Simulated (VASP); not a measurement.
# Sn2Pt (Fm-3m) in VASP: further runs

Runs on Sn2Pt. Level: PBEsol. Tasks: single point.

Program: VASP 6.6.1. These are calculated values, not measurements. Logs are shortened: lines on timing, memory, paths and dates and some standing lists are left out, and cuts for length are marked.

### 1 The crystal as given

The structure is cubic, space group Fm-3m (No. 225). The conventional cell has a = 6.249 Å, b = 6.249 Å, c = 6.249 Å, α = 90.00°, β = 90.00°, γ = 90.00°. Sn (site symmetry -43m) has 4 Pt at 2.71 Å as nearest neighbours. Around Pt (site symmetry m-3m) lie 8 Sn at 2.71 Å.

### 2 Single point, PBEsol

The input, INCAR:

```
SYSTEM = Sn2Pt
PREC = Accurate ; ENCUT = 520
EDIFF = 1E-7 ; ISMEAR = 1
SIGMA = 0.05 ; LREAL = .False.
LASPH = .True. ; NELM = 60
ALGO = Normal ; ISIF = 2
LWAVE = .False. ; LCHARG = .False.
GGA = PS ; NBANDS = 26
```

The input, KPOINTS:

```
Automatic mesh
0
Gamma
  8 8 8
  0 0 0
```

The input, POSCAR:

```
Sn2Pt
1.0
    0.0000000000      3.1244416042      3.1244416042
    3.1244416042      0.0000000000      3.1244416042
    3.1244416042      3.1244416042      0.0000000000
Sn Pt
2 1
Direct
    0.2500000000      0.2500000000      0.2500000000
    0.7500000000      0.7500000000      0.7500000000
    0.0000000000      0.0000000000      0.0000000000
```

Potentials or basis: VASP PAW PBE potentials, release 64 (Sn_d, Pt).

Started as:

```
$ cat potpaw_PBE.64/Sn_d/POTCAR potpaw_PBE.64/Pt/POTCAR > POTCAR
$ mpirun -np 1 vasp_std > vasp.out
```

OUTCAR:

```text
SYSTEM = Sn2Pt
   PREC = Accurate
   ENCUT = 520
   EDIFF = 1E-7
   ISMEAR = 1
   LREAL = .False.
   LASPH = .True.
   NELM = 60
   ISIF = 2
   GGA = PS

 ion  position               nearest neighbor table
   1  0.250  0.250  0.250-   3 2.71   3 2.71   3 2.71   3 2.71   2 3.12   2 3.12   2 3.12   2 3.12
                             2 3.12   2 3.12
   2  0.750  0.750  0.750-   3 2.71   3 2.71   3 2.71   3 2.71   1 3.12   1 3.12   1 3.12   1 3.12
                             1 3.12   1 3.12
   3  0.000  0.000  0.000-   1 2.71   2 2.71   2 2.71   2 2.71   2 2.71   1 2.71   1 2.71   1 2.71

  LATTYP: Found a face centered cubic cell.
 ALAT       =     6.2488832084

  Lattice vectors:

 A1 = (   0.0000000000,   3.1244416042,   3.1244416042)
 A2 = (   3.1244416042,   0.0000000000,   3.1244416042)
 A3 = (   3.1244416042,   3.1244416042,   0.0000000000)

Analysis of symmetry for initial positions (statically):
=====================================================================
 Subroutine PRICEL returns:
 Original cell was already a primitive cell.

 Routine SETGRP: Setting up the symmetry group for a
 face centered cubic supercell.

 Subroutine GETGRP returns: Found 48 space group operations
 (whereof 48 operations were pure point group operations)
 out of a pool of 48 trial point group operations.

The static configuration has the point symmetry O_h .

Analysis of symmetry for dynamics (positions and initial velocities):
=====================================================================
 Subroutine PRICEL returns:
 Original cell was already a primitive cell.

 Routine SETGRP: Setting up the symmetry group for a
 face centered cubic supercell.

 Subroutine GETGRP returns: Found 48 space group operations
 (whereof 48 operations were pure point group operations)
 out of a pool of 48 trial point group operations.

The dynamic configuration has the point symmetry O_h .

 Subroutine INISYM returns: Found 48 space group operations
 (whereof 48 operations are pure point group operations),
 and found     1 'primitive' translations

----------------------------------------------------------------------------------------

                                     Primitive cell

  volume of cell :      61.0024

  direct lattice vectors                    reciprocal lattice vectors
     0.000000000  3.124441604  3.124441604    -0.160028595  0.160028595  0.160028595
     3.124441604  0.000000000  3.124441604     0.160028595 -0.160028595  0.160028595
     3.124441604  3.124441604  0.000000000     0.160028595  0.160028595 -0.160028595
[... 82 lines left out ...]
   LSORBIT =      F    spin-orbit coupling
   LASPH  =      T    aspherical Exc in radial PAW
   ENCUT  =  520.0 eV  38.22 Ry    6.18 a.u.   8.22  8.22  8.22*2*pi/ulx,y,z
   NELM   =     60;   NELMIN=  2; NELMDL= -5     # of ELM steps
   EDIFF  = 0.1E-06   stopping-criterion for ELM
   LREAL  =      F    real-space projection
   EDIFFG = 0.1E-05   stopping-criterion for IOM
   NSW    =      0    number of steps for IOM
   IBRION =     -1    ionic relax: 0-MD 1-quasi-New 2-CG
   NFREE  =      0    steps in history (QN), initial steepest desc. (CG)
   ISIF   =      2    stress and relaxation
   ISYM   =      2    0-nonsym 1-usesym 2-fastsym
   POTIM  = 0.5000    time-step for ionic-motion
   TEBEG  =    0.0;   TEEND  =   0.0 temperature during run
   PSTRESS=    0.0 pullay stress
   NELECT =      38.0000    total number of electrons
   NUPDOWN=      -1.0000    fix difference up-down
   EMIN   =  10.00;   EMAX   =-10.00  energy-range for DOS
   EFERMI =   0.00;   METHOD = LEGACY
   ISMEAR =     1;   SIGMA  =   0.05  broadening in eV -4-tet -1-fermi 0-gaus
   EFERMI_NEDOS =   21; number of points for ismear=-14 and -15
   IALGO  =     38    algorithm
   IMIX   =      4    mixing-type and parameters
     AMIX     =   0.40;   BMIX     =  1.00
     AMIX_MAG =   1.60;   BMIX_MAG =  1.00
  volume/ion in A,a.u.               =      20.33       137.22
  Fermi-wavevector in a.u.,A,eV,Ry     =   1.398150  2.642119 26.596969  1.954822
  Thomas-Fermi vector in A             =   2.521336
   LORBIT       =      0    0 simple, 1 ext, 2 COOP (PROOUT), +10 PAW based schemes
   GGA     = PS    functional components
   LHFCALC =     F    Hartree Fock is set to
   AEXX    =    0.0000 exact exchange contribution
   IVDW    =     0    specifies the selected vdW correction
   LEPSILON=     F    determine dielectric tensor
   LRPA    =     F    only Hartree local field effects (RPA)
 non-spin polarized calculation
 Methfessel and Paxton  Order N= 1 SIGMA  =   0.05
  energy-cutoff  :      520.00
  volume of cell :       61.00
 maximum number of plane-waves:      1676
 NGX is ok and might be reduce to    36
   NGX = 17   NGY = 17   NGZ = 17

 number of electron      37.9999993 magnetization

 Free energy of the ion-electron system (eV)
  ---------------------------------------------------
  ext. energy  EPLUGINS =         0.00000000
  ---------------------------------------------------
  free energy    TOTEN  =       -16.64855307 eV

  energy without entropy =      -16.64878460  energy(sigma->0) =      -16.64863025

 E-fermi :  11.1031     XC(G=0): -11.7006

 val. band max:       10.7273918458   @ k =   0.5000   0.3750   0.0000
 cond. band min:      11.1039707666   @ k =   0.3750   0.0000   0.0000
 fundamental gap:      0.3765789208
 Fermi energy:        11.1030537688

 k-point     1 :       0.0000    0.0000    0.0000
  band No.  band energies     occupation
      1     -11.2918      2.00000
      2     -11.2918      2.00000
      3     -11.1594      2.00000
      4     -11.1594      2.00000
      5     -11.1594      2.00000
      6     -10.9672      2.00000
[... 685 lines left out ...]
     25      17.3289      0.00000
     26      19.9341      0.00000

 [... further k-points ...]
[... 5 lines left out ...]
  --------------------------------------------------------------------------------------
  -------------------------------------------------------------------------------------
  Total        5.1192137      5.1192137      5.1192137     -0.0000000     -0.0000000     -0.0000000
  in kB      134.4517957    134.4517957    134.4517957     -0.0000000     -0.0000000     -0.0000000
  external PRESSURE =     134.4517957 kB  Pullay stress =       0.0000000 kB

 VOLUME and BASIS-vectors are now :
 -----------------------------------------------------------------------------
  energy-cutoff  :      520.00
  volume of cell :       61.00
      direct lattice vectors                 reciprocal lattice vectors
     0.000000000  3.124441604  3.124441604    -0.160028595  0.160028595  0.160028595
     3.124441604  0.000000000  3.124441604     0.160028595 -0.160028595  0.160028595
     3.124441604  3.124441604  0.000000000     0.160028595  0.160028595 -0.160028595

 POSITION                                       TOTAL-FORCE (eV/Angst)
 -----------------------------------------------------------------------------------
      1.56222      1.56222      1.56222        -0.000000      0.000000      0.000000
      4.68666      4.68666      4.68666         0.000000     -0.000000     -0.000000
      0.00000      0.00000      0.00000        -0.000000     -0.000000     -0.000000
 -----------------------------------------------------------------------------------
    total drift:                                0.000000      0.000000      0.000000

  FREE ENERGIE OF THE ION-ELECTRON SYSTEM (eV)
  ---------------------------------------------------
  free  energy   TOTEN  =       -16.6485530725 eV

  energy  without entropy=      -16.6487845981  energy(sigma->0) =      -16.64863025
```

stdout:

```text
POSCAR found type information on POSCAR SnPt
 POSCAR found :  2 types and       3 ions
 scaLAPACK will be used
 -----------------------------------------------------------------------------
|                                                                             |
|                                                                             |
|     You enforced a specific xc type in the INCAR file but a different       |
|     I HOPE YOU KNOW WHAT YOU ARE DOING!                                     |
|                                                                             |
 -----------------------------------------------------------------------------

 LDA part: xc-table for (Slater+PW92), standard interpolation
 POSCAR, INCAR and KPOINTS ok, starting setup
 FFT: planning ... GRIDC
 FFT: planning ... GRID_SOFT
 FFT: planning ... GRID
 WAVECAR not read
 entering main loop
```

Wall time 30 s (1 thread of Intel Xeon 6975P-C, shared host); peak memory 0.22 GiB.

What came out:

```yaml
Free_energy: -16.6486 eV
Pressure: 13.4 GPa
Band_gap_on_the_k_mesh: none (metal or under the smearing width)
```

Levels at points of the mesh, in eV from the Fermi level:
```tsv
k point	band 15	band 16	band 17	band 18	band 19	band 20	band 21	band 22	band 23	band 24
(0.00, 0.00, 0.00)	-4.41	-4.41	-2.92	2.25	2.25	2.25	2.48	2.48	2.48	3.56
(0.50, 0.00, 0.00)	-4.86	-4.37	-4.37	-1.19	-1.19	0.36	1.06	2.60	2.60	7.85
(0.50, 0.50, 0.00)	-4.73	-4.32	-4.26	-4.19	-4.19	-0.69	1.70	7.34	7.34	7.81
```

Caveat: the PAW data sets were made with another functional, which shifts forces and pressure a little. The run has no spin-orbit coupling, so splittings on Pt are missing.

### 3 Single point, PBEsol

This run uses another cell than the first one, of 21.22 Å³/atom, 1.043 times its volume.

The input, INCAR:

```
SYSTEM = Sn2Pt
  PREC = Accurate
  ENCUT = 520
  EDIFF = 1E-6
  ISMEAR = 1
  SIGMA = 0.05
  LREAL = .FALSE.
  LASPH = .TRUE.
  NELM = 60
  ALGO = Normal
  ISIF = 2
  LWAVE = .FALSE.
  LCHARG = .FALSE.
  GGA = PS
  NBANDS = 26
```

The input, KPOINTS:

```
Automatic mesh
0
G
  8 8 8
  0 0 0
```

The input, POSCAR:

```
Sn2Pt
1.0
    0.0000000000      3.1690825155      3.1690825155
    3.1690825155      0.0000000000      3.1690825155
    3.1690825155      3.1690825155      0.0000000000
Sn Pt
2 1
Direct
    0.2500000000      0.2500000000      0.2500000000
    0.7500000000      0.7500000000      0.7500000000
    0.0000000000      0.0000000000      0.0000000000
```

Potentials or basis: VASP PAW PBE potentials, release 64 (Sn_d, Pt).

Started as:

```
$ cat potpaw_PBE.64/Sn_d/POTCAR potpaw_PBE.64/Pt/POTCAR > POTCAR
$ mpirun -np 1 vasp_std > vasp.out
```

OUTCAR:

```text
SYSTEM = Sn2Pt
   PREC = Accurate
   ENCUT = 520
   EDIFF = 1E-6
   ISMEAR = 1
   LREAL = .FALSE.
   LASPH = .TRUE.
   NELM = 60
   ISIF = 2
   GGA = PS

 ion  position               nearest neighbor table
   1  0.250  0.250  0.250-   3 2.74   3 2.74   3 2.74   3 2.74   2 3.17   2 3.17   2 3.17   2 3.17
                             2 3.17   2 3.17
   2  0.750  0.750  0.750-   3 2.74   3 2.74   3 2.74   3 2.74   1 3.17   1 3.17   1 3.17   1 3.17
                             1 3.17   1 3.17
   3  0.000  0.000  0.000-   2 2.74   2 2.74   2 2.74   1 2.74   2 2.74   1 2.74   1 2.74   1 2.74

  LATTYP: Found a face centered cubic cell.
 ALAT       =     6.3381650310

  Lattice vectors:

 A1 = (   0.0000000000,   3.1690825155,   3.1690825155)
 A2 = (   3.1690825155,   0.0000000000,   3.1690825155)
 A3 = (   3.1690825155,   3.1690825155,   0.0000000000)

Analysis of symmetry for initial positions (statically):
=====================================================================
 Subroutine PRICEL returns:
 Original cell was already a primitive cell.

 Routine SETGRP: Setting up the symmetry group for a
 face centered cubic supercell.

 Subroutine GETGRP returns: Found 48 space group operations
[... 162 lines left out ...]
  ext. energy  EPLUGINS =         0.00000000
  ---------------------------------------------------
  free energy    TOTEN  =       -16.81700145 eV

  energy without entropy =      -16.81715922  energy(sigma->0) =      -16.81705404

 E-fermi :  10.3553     XC(G=0): -11.4771

 val. band max:       10.3321573324   @ k =   0.3750   0.0000   0.0000
 cond. band min:      10.3755386563   @ k =   0.5000   0.3750   0.1250
 fundamental gap:      0.0433813240
 Fermi energy:        10.3553109779

 k-point     1 :       0.0000    0.0000    0.0000
  band No.  band energies     occupation
      1     -11.8534      2.00000
      2     -11.8534      2.00000
      3     -11.7370      2.00000
      4     -11.7370      2.00000
      5     -11.7370      2.00000
      6     -11.5692      2.00000
[... 685 lines left out ...]
     25      16.5732      0.00000
     26      19.1193      0.00000

 [... further k-points ...]
[... 5 lines left out ...]
  --------------------------------------------------------------------------------------
  -------------------------------------------------------------------------------------
  Total        2.7171055      2.7171055      2.7171055      0.0000000      0.0000000      0.0000000
  in kB       68.3890314     68.3890314     68.3890314      0.0000000      0.0000000      0.0000000
  external PRESSURE =      68.3890314 kB  Pullay stress =       0.0000000 kB

 VOLUME and BASIS-vectors are now :
 -----------------------------------------------------------------------------
  energy-cutoff  :      520.00
  volume of cell :       63.65
      direct lattice vectors                 reciprocal lattice vectors
     0.000000000  3.169082515  3.169082515    -0.157774371  0.157774371  0.157774371
     3.169082515  0.000000000  3.169082515     0.157774371 -0.157774371  0.157774371
     3.169082515  3.169082515  0.000000000     0.157774371  0.157774371 -0.157774371

 POSITION                                       TOTAL-FORCE (eV/Angst)
 -----------------------------------------------------------------------------------
      1.58454      1.58454      1.58454         0.000000      0.000000      0.000000
      4.75362      4.75362      4.75362         0.000000     -0.000000     -0.000000
      0.00000      0.00000      0.00000        -0.000000     -0.000000     -0.000000
 -----------------------------------------------------------------------------------
    total drift:                                0.000000      0.000000      0.000000

  FREE ENERGIE OF THE ION-ELECTRON SYSTEM (eV)
  ---------------------------------------------------
  free  energy   TOTEN  =       -16.8170014468 eV

  energy  without entropy=      -16.8171592171  energy(sigma->0) =      -16.81705404
```

It took 30 s on 1 thread of Intel Xeon 6975P-C, shared host; peak memory 0.22 GiB.

What came out:

```yaml
Free_energy: -16.8170 eV
Pressure: 6.8 GPa
Band_gap_on_the_k_mesh: none (metal or under the smearing width)
```

Levels at points of the mesh, in eV from the Fermi level:
```csv
k point,band 17,band 18,band 19,band 20,band 21,band 22
"(0.00, 0.00, 0.00)",-3.03,2.23,2.23,2.23,2.49,2.49
"(0.50, 0.00, 0.00)",-4.08,-1.04,-1.04,0.44,0.90,2.58
"(0.50, 0.50, 0.00)",-4.00,-3.90,-3.90,-0.73,1.78,7.13
```

Caveat: the PAW data sets were made with another functional, which shifts forces and pressure a little. Spin-orbit coupling is left out, which matters for the levels of Pt.
